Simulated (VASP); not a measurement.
Set up this calculation in VASP 6.6.1, as the native input.

```yaml
Task: single point
Functional: PBE
Potentials_or_basis: VASP PAW PBE potentials, release 64 (Ir, S)
Cutoff: 520 eV
k_mesh: 12 × 12 × 1
Occupations: gaussian, width 0.1 eV
Spin: no spin polarisation
Dipole_correction: yes
Further_INCAR_settings: ALGO = Normal; EDIFF = 1e-07; NBANDS = 24
```

The structure of Ir3S lies in POSCAR:

```
Ir3S
1.0
    2.7367600872      0.0000000000      0.0000000000
   -1.3683800436      2.3701037596      0.0000000000
    0.0000000000      0.0000000000     19.8425800674
Ir S
3 1
Direct
    0.6666666667      0.3333333333      0.2015866881
    0.3333333333      0.6666666667      0.3110139949
    0.0000000000      0.0000000000      0.4204382716
    0.6666666667      0.3333333333      0.5153474038
```

The cell isn't the ideal one: S over (4/6, 2/6) of the surface cell, its height relaxed.

The input as run:

INCAR

```
SYSTEM = Ir3S
PREC     = Accurate       ! precision mode
ENCUT    = 520            ! plane-wave cutoff, eV
EDIFF    = 1E-7           ! SCF threshold, eV
ISMEAR   = 0              ! smearing method
SIGMA    = 0.1            ! smearing width, eV
LREAL    = .False.        ! projectors in reciprocal space
LASPH    = .True.         ! aspherical terms in the spheres
NELM     = 100            ! most SCF steps
ALGO     = Normal         ! electronic algorithm
ISIF     = 2              ! what is computed and relaxed
LWAVE    = .False.        ! write WAVECAR
LCHARG   = .False.        ! write CHGCAR
LDIPOL   = .True.       
IDIPOL   = 3            
DIPOL    = 0.5 0.5 0.362
GGA      = PE             ! functional
NBANDS   = 24             ! bands
```

KPOINTS

```
Automatic mesh
0
Gamma
  12 12 1
  0 0 0
```

Potentials or basis: VASP PAW PBE potentials, release 64 (Ir, S).

Run with:

```console
$ cat potpaw_PBE.64/Ir/POTCAR potpaw_PBE.64/S/POTCAR > POTCAR
$ mpirun -np 1 vasp_std > vasp.out
```

Results of the run:

```
Largest force          : 0.899 eV/Å
Band gap on the k mesh : none (metal or under the smearing width)
```

Wall time 2.4 min on 1 thread of AMD EPYC 7R13 Processor (Zen 3), on a shared host, peak memory 0.22 GiB.
